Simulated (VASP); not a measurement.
# K2NaAsF6 (I4/m) in VASP: single point with PBEsol

Aim: the single point of K2NaAsF6 with PBEsol.

All numbers are computed with VASP 6.6.1; they aren't measurements. Logs are shortened: lines on timing, memory, paths and dates and some standing lists are left out, and cuts for length are marked.

## 1. The cell of the first run

It takes space group I4/m (No. 87, tetragonal). The conventional cell has a = 6.036 Å, b = 6.036 Å, c = 8.537 Å, α = 90.00°, β = 90.00°, γ = 90.00°. Within 3.9 Å of K (site symmetry -4) lie 12 F at 2.97 to 3.07 Å and 4 Na at 3.70 Å and 4 As at 3.70 Å. Na (site symmetry 4/m) has 6 F at 2.23 Å within 2.9 Å. As (site symmetry 4/m) has 6 F at 2.04 Å within 2.7 Å. F (site symmetry 4) has 1 As at 2.04 Å and 1 Na at 2.23 Å within 2.7 Å. Within 2.7 Å of F (site symmetry m) lie 1 As at 2.04 Å and 1 Na at 2.23 Å.

## 2. Single point, PBEsol (atoms displaced along a vibrational mode)

Input file INCAR:

```
SYSTEM = K2NaAsF6
PREC     = Accurate       ! precision mode
ENCUT    = 520            ! plane-wave cutoff, eV
EDIFF    = 1E-7           ! SCF threshold, eV
ISMEAR   = 0              ! smearing method
SIGMA    = 0.05           ! smearing width, eV
LREAL    = .False.        ! projectors in reciprocal space
LASPH    = .True.         ! aspherical terms in the spheres
NELM     = 80             ! most SCF steps
ALGO     = Normal         ! electronic algorithm
ISIF     = 2              ! what is computed and relaxed
LWAVE    = .False.        ! write WAVECAR
LCHARG   = .False.        ! write CHGCAR
GGA      = PS             ! functional
NBANDS   = 47             ! bands
```

Input file KPOINTS:

```
Automatic mesh
0
Gamma
  6 6 6
  0 0 0
```

Input file POSCAR:

```
K2NaAsF6
1.0
    0.0000000000      4.2682902665      4.2682902665
    4.2682902665      0.0000000000      4.2682902665
    4.2682902665      4.2682902665      0.0000000000
K Na As F
2 1 1 6
Direct
    0.2500000000      0.2500000000      0.2500000000
    0.7500000000      0.7500000000      0.7500000000
    0.5000000000      0.5000000000      0.5000000000
    0.0000000000      0.0000000000      0.0000000000
    0.2393469686      0.2393469686      0.7606530314
    0.2469612586      0.7530387414      0.7682673214
    0.7606530314      0.7606530314      0.2393469686
    0.2317326786      0.7682673214      0.2469612586
    0.7682673214      0.2317326786      0.7530387414
    0.7530387414      0.2469612586      0.2317326786
```

Potentials or basis: VASP PAW PBE potentials, release 64 (K_sv, Na_pv, As, F).

Started as:

```bash
$ cat potpaw_PBE.64/K_sv/POTCAR potpaw_PBE.64/Na_pv/POTCAR potpaw_PBE.64/As/POTCAR potpaw_PBE.64/F/POTCAR > POTCAR
$ mpirun -np 1 vasp_std > vasp.out
```

OUTCAR:

```text
SYSTEM = K2NaAsF6
   PREC = Accurate
   ENCUT = 520
   EDIFF = 1E-7
   ISMEAR = 0
   LREAL = .False.
   LASPH = .True.
   NELM = 80
   ISIF = 2
   GGA = PS

 ion  position               nearest neighbor table
   1  0.250  0.250  0.250-
   2  0.750  0.750  0.750-
   3  0.500  0.500  0.500-   5 2.23   7 2.23   6 2.23   8 2.23   9 2.23  10 2.23
   4  0.000  0.000  0.000-   5 2.04   7 2.04   6 2.04   8 2.04   9 2.04  10 2.04
   5  0.239  0.239  0.761-   4 2.04   3 2.23
   6  0.247  0.753  0.768-   4 2.04   3 2.23
   7  0.761  0.761  0.239-   4 2.04   3 2.23
   8  0.232  0.768  0.247-   4 2.04   3 2.23
   9  0.768  0.232  0.753-   4 2.04   3 2.23
  10  0.753  0.247  0.232-   4 2.04   3 2.23

  LATTYP: Found a face centered cubic cell.
 ALAT       =     8.5365805330

  Lattice vectors:

 A1 = (   0.0000000000,   4.2682902665,   4.2682902665)
 A2 = (   4.2682902665,   0.0000000000,   4.2682902665)
 A3 = (   4.2682902665,   4.2682902665,   0.0000000000)

Analysis of symmetry for initial positions (statically):
=====================================================================
 Subroutine PRICEL returns:
 Original cell was already a primitive cell.

 Routine SETGRP: Setting up the symmetry group for a
 face centered cubic supercell.

 Subroutine GETGRP returns: Found  8 space group operations
 (whereof  8 operations were pure point group operations)
 out of a pool of 48 trial point group operations.

The static configuration has the point symmetry C_4h.

Analysis of symmetry for dynamics (positions and initial velocities):
=====================================================================
 Subroutine PRICEL returns:
 Original cell was already a primitive cell.

 Routine SETGRP: Setting up the symmetry group for a
 face centered cubic supercell.

 Subroutine GETGRP returns: Found  8 space group operations
 (whereof  8 operations were pure point group operations)
 out of a pool of 48 trial point group operations.

The dynamic configuration has the point symmetry C_4h.

 Subroutine INISYM returns: Found  8 space group operations
 (whereof  8 operations are pure point group operations),
 and found     1 'primitive' translations

----------------------------------------------------------------------------------------

                                     Primitive cell

  volume of cell :     155.5220

  direct lattice vectors                    reciprocal lattice vectors
     0.000000000  4.268290267  4.268290267    -0.117142923  0.117142923  0.117142923
     4.268290267  0.000000000  4.268290267     0.117142923 -0.117142923  0.117142923
     4.268290267  4.268290267  0.000000000     0.117142923  0.117142923 -0.117142923

  length of vectors
     6.036273983  6.036273983  6.036273983     0.202897495  0.202897495  0.202897495

  position of ions in fractional coordinates (direct lattice)
     0.250000000  0.250000000  0.250000000
     0.750000000  0.750000000  0.750000000
     0.500000000  0.500000000  0.500000000
     0.000000000  0.000000000  0.000000000
     0.239346969  0.239346969  0.760653031
     0.246961259  0.753038741  0.768267321
     0.760653031  0.760653031  0.239346969
     0.231732679  0.768267321  0.246961259
     0.768267321  0.231732679  0.753038741
     0.753038741  0.246961259  0.231732679

  ion indices of the primitive-cell ions
   primitive index   ion index
                 1           1
                 2           2
                 3           3
                 4           4
                 5           5
                 6           6
                 7           7
                 8           8
                 9           9
                10          10

----------------------------------------------------------------------------------------

 KPOINTS: Automatic mesh

Automatic generation of k-mesh.
 Grid dimensions read from file:
 generate k-points for:    6    6    6

 Generating k-lattice:

  Cartesian coordinates                     Fractional coordinates (reciprocal lattice)
    -0.019523821  0.019523821  0.019523821     0.166666667  0.000000000  0.000000000
     0.019523821 -0.019523821  0.019523821     0.000000000  0.166666667  0.000000000
     0.019523821  0.019523821 -0.019523821     0.000000000  0.000000000  0.166666667

  Length of vectors
     0.033816249  0.033816249  0.033816249

  Shift w.r.t. Gamma in fractional coordinates (k-lattice)
     0.000000000  0.000000000  0.000000000

 Subroutine IBZKPT returns following result:
 ===========================================

 Found     36 irreducible k-points:

 Following reciprocal coordinates:
            Coordinates               Weight
  0.000000  0.000000  0.000000      1.000000
  0.166667  0.000000  0.000000      8.000000
  0.333333  0.000000  0.000000      8.000000
  0.500000  0.000000  0.000000      4.000000
  0.166667  0.166667  0.000000      2.000000
  0.000000  0.166667  0.166667      4.000000
[... 16 lines left out ...]
 -0.333333  0.333333  0.000000      4.000000
  0.000000 -0.333333  0.333333      8.000000
 [... further k-points ...]
   k-points           NKPTS =     36   k-points in BZ     NKDIM =     36   number of bands    NBANDS=     47
   number of dos      NEDOS =    301   number of ions     NIONS =     10
   total plane-waves  NPLWV = 110592
   dimension x,y,z NGX =    48 NGY =   48 NGZ =   48
   dimension x,y,z NGXF=    96 NGYF=   96 NGZF=   96
   ions per type =               2   1   1   6
   NGX,Y,Z   is equivalent  to a cutoff of  13.22, 13.22, 13.22 a.u.
   NGXF,Y,Z  is equivalent  to a cutoff of  26.44, 26.44, 26.44 a.u.
 SYSTEM =  K2NaAsF6
   PREC   = accura    normal or accurate (medium, high low for compatibility)
   ISTART =      0    job   : 0-new  1-cont  2-samecut
   ICHARG =      2    charge: 1-file 2-atom 10-const
   ISPIN  =      1    spin polarized calculation?
   LNONCOLLINEAR =      F non collinear calculations
   LSORBIT =      F    spin-orbit coupling
   LASPH  =      T    aspherical Exc in radial PAW
   ENCUT  =  520.0 eV  38.22 Ry    6.18 a.u.  11.22 11.22 11.22*2*pi/ulx,y,z
   NELM   =     80;   NELMIN=  2; NELMDL= -5     # of ELM steps
   EDIFF  = 0.1E-06   stopping-criterion for ELM
   LREAL  =      F    real-space projection
   EDIFFG = 0.1E-05   stopping-criterion for IOM
   NSW    =      0    number of steps for IOM
   IBRION =     -1    ionic relax: 0-MD 1-quasi-New 2-CG
   NFREE  =      0    steps in history (QN), initial steepest desc. (CG)
   ISIF   =      2    stress and relaxation
   ISYM   =      2    0-nonsym 1-usesym 2-fastsym
   POTIM  = 0.5000    time-step for ionic-motion
   TEBEG  =    0.0;   TEEND  =   0.0 temperature during run
   PSTRESS=    0.0 pullay stress
   NELECT =      72.0000    total number of electrons
   NUPDOWN=      -1.0000    fix difference up-down
   EMIN   =  10.00;   EMAX   =-10.00  energy-range for DOS
   EFERMI =   0.00;   METHOD = LEGACY
   ISMEAR =     0;   SIGMA  =   0.05  broadening in eV -4-tet -1-fermi 0-gaus
   EFERMI_NEDOS =   21; number of points for ismear=-14 and -15
   IALGO  =     38    algorithm
   IMIX   =      4    mixing-type and parameters
     AMIX     =   0.40;   BMIX     =  1.00
     AMIX_MAG =   1.60;   BMIX_MAG =  1.00
  volume/ion in A,a.u.               =      15.55       104.95
  Fermi-wavevector in a.u.,A,eV,Ry     =   1.266451  2.393245 21.822358  1.603898
  Thomas-Fermi vector in A             =   2.399651
   LORBIT       =      0    0 simple, 1 ext, 2 COOP (PROOUT), +10 PAW based schemes
   GGA     = PS    functional components
   LHFCALC =     F    Hartree Fock is set to
   AEXX    =    0.0000 exact exchange contribution
   IVDW    =     0    specifies the selected vdW correction
   LEPSILON=     F    determine dielectric tensor
   LRPA    =     F    only Hartree local field effects (RPA)
 non-spin polarized calculation
 Gauss-broadening in eV      SIGMA  =   0.05
  energy-cutoff  :      520.00
  volume of cell :      155.52
 maximum number of plane-waves:      4279
 NGX is ok and might be reduce to    48
   NGX = 23   NGY = 23   NGZ = 23

 number of electron      72.0000002 magnetization

 Free energy of the ion-electron system (eV)
  ---------------------------------------------------
  ext. energy  EPLUGINS =         0.00000000
  ---------------------------------------------------
  free energy    TOTEN  =       -45.79549668 eV

  energy without entropy =      -45.79549668  energy(sigma->0) =      -45.79549668

 E-fermi :   0.3013     XC(G=0):  -9.0757

 val. band max:        0.0212140379   @ k =  -0.3333   0.5000   0.1667
 cond. band min:       4.4848999502   @ k =   0.5000   0.0000   0.0000
 fundamental gap:      4.4636859123
 Fermi energy:         0.3012665496

 k-point     1 :       0.0000    0.0000    0.0000
  band No.  band energies     occupation
      1     -28.3121      2.00000
      2     -28.2904      2.00000
      3     -22.3723      2.00000
      4     -21.9798      2.00000
      5     -21.9750      2.00000
      6     -21.9750      2.00000
[... 39 lines left out ...]
     46       9.2713      0.00000
     47       9.2765      0.00000

 k-point     2 :       0.1667    0.0000    0.0000
  band No.  band energies     occupation
      1     -28.3103      2.00000
      2     -28.2915      2.00000
      3     -22.3789      2.00000
      4     -21.9656      2.00000
      5     -21.9572      2.00000
      6     -21.9546      2.00000
[... 39 lines left out ...]
     46       9.4071      0.00000
     47       9.4770      0.00000

 k-point     3 :       0.3333    0.0000    0.0000
  band No.  band energies     occupation
      1     -28.3056      2.00000
      2     -28.2948      2.00000
      3     -22.3919      2.00000
      4     -21.9436      2.00000
      5     -21.9013      2.00000
      6     -21.8984      2.00000
[... 39 lines left out ...]
     46       9.2727      0.00000
     47       9.4866      0.00000

 k-point     4 :       0.5000    0.0000    0.0000
  band No.  band energies     occupation
      1     -28.2999      2.00000
      2     -28.2998      2.00000
      3     -22.3979      2.00000
      4     -21.9325      2.00000
      5     -21.8197      2.00000
      6     -21.8176      2.00000
[... 939 lines left out ...]
     46       9.3372      0.00000
     47       9.6158      0.00000

 k-point    23 :      -0.3333    0.3333    0.0000
  band No.  band energies     occupation
      1     -28.2996      2.00000
      2     -28.2995      2.00000
      3     -22.3524      2.00000
      4     -21.9847      2.00000
      5     -21.9149      2.00000
      6     -21.9039      2.00000
[... 39 lines left out ...]
     46       9.3567      0.00000
     47       9.5038      0.00000

 k-point    24 :       0.0000   -0.3333    0.3333
  band No.  band energies     occupation
      1     -28.2995      2.00000
      2     -28.2995      2.00000
      3     -22.3529      2.00000
      4     -21.9801      2.00000
      5     -21.9175      2.00000
      6     -21.9060      2.00000
[... 39 lines left out ...]
     46       9.3580      0.00000
     47       9.5086      0.00000

 [... further k-points ...]

------------------------ aborting loop because EDIFF is reached ----------------------------------------

  FORCE on cell =-STRESS in cart. coord.  units (eV):
  Direction    XX          YY          ZZ          XY          YZ          ZX
  --------------------------------------------------------------------------------------
  -------------------------------------------------------------------------------------
  Total       -0.1242495     -0.1242495     -0.0903240      0.0000000      0.0000000      0.0000000
  in kB       -1.2800103     -1.2800103     -0.9305122      0.0000002      0.0000000      0.0000000
  external PRESSURE =      -1.1635109 kB  Pullay stress =       0.0000000 kB

 VOLUME and BASIS-vectors are now :
 -----------------------------------------------------------------------------
  energy-cutoff  :      520.00
  volume of cell :      155.52
      direct lattice vectors                 reciprocal lattice vectors
     0.000000000  4.268290267  4.268290267    -0.117142923  0.117142923  0.117142923
     4.268290267  0.000000000  4.268290267     0.117142923 -0.117142923  0.117142923
     4.268290267  4.268290267  0.000000000     0.117142923  0.117142923 -0.117142923

 POSITION                                       TOTAL-FORCE (eV/Angst)
 -----------------------------------------------------------------------------------
      2.13415      2.13415      2.13415        -0.000000     -0.000000      0.000000
      6.40244      6.40244      6.40244        -0.000000     -0.000000      0.000000
      4.26829      4.26829      4.26829        -0.000000     -0.000000      0.000000
      0.00000      0.00000      0.00000        -0.000000     -0.000000      0.000000
      4.26829      4.26829      2.04320        -0.000000     -0.000000      0.007880
      6.49338      4.33329      4.26829        -0.003066      0.025282      0.000000
      4.26829      4.26829      6.49338        -0.000000     -0.000000     -0.007880
      4.33329      2.04320      4.26829         0.025282      0.003066      0.000000
      4.20329      6.49338      4.26829        -0.025282     -0.003066      0.000000
      2.04320      4.20329      4.26829         0.003066     -0.025282      0.000000
 -----------------------------------------------------------------------------------
    total drift:                                0.000000      0.000000      0.000000

  FREE ENERGIE OF THE ION-ELECTRON SYSTEM (eV)
  ---------------------------------------------------
  free  energy   TOTEN  =       -45.7954966841 eV

  energy  without entropy=      -45.7954966841  energy(sigma->0) =      -45.79549668
```

It took 9.3 min on 1 thread of Oxide Virtual Turin-like, shared host; peak memory 0.43 GiB.

Results:

```
Free energy            : -45.7955 eV
Pressure               : -0.1 GPa
Largest force          : 0.025 eV/Å
Band gap on the k mesh : 4.46 eV (least direct gap 4.55 eV)
```

Forces on the atoms (eV/Å):
```
K    0.000  0.000  0.000
K    0.000  0.000  0.000
Na   0.000  0.000  0.000
As   0.000  0.000  0.000
F    0.000  0.000  0.008
F   -0.003  0.025  0.000
F    0.000  0.000 -0.008
F    0.025  0.003  0.000
F   -0.025 -0.003  0.000
F    0.003 -0.025  0.000
```

Caveat: the cell differs from its parent crystal (atoms displaced along a vibrational mode); the PAW data sets were made with another functional, which shifts forces and pressure a little. A k mesh can miss the band edges.
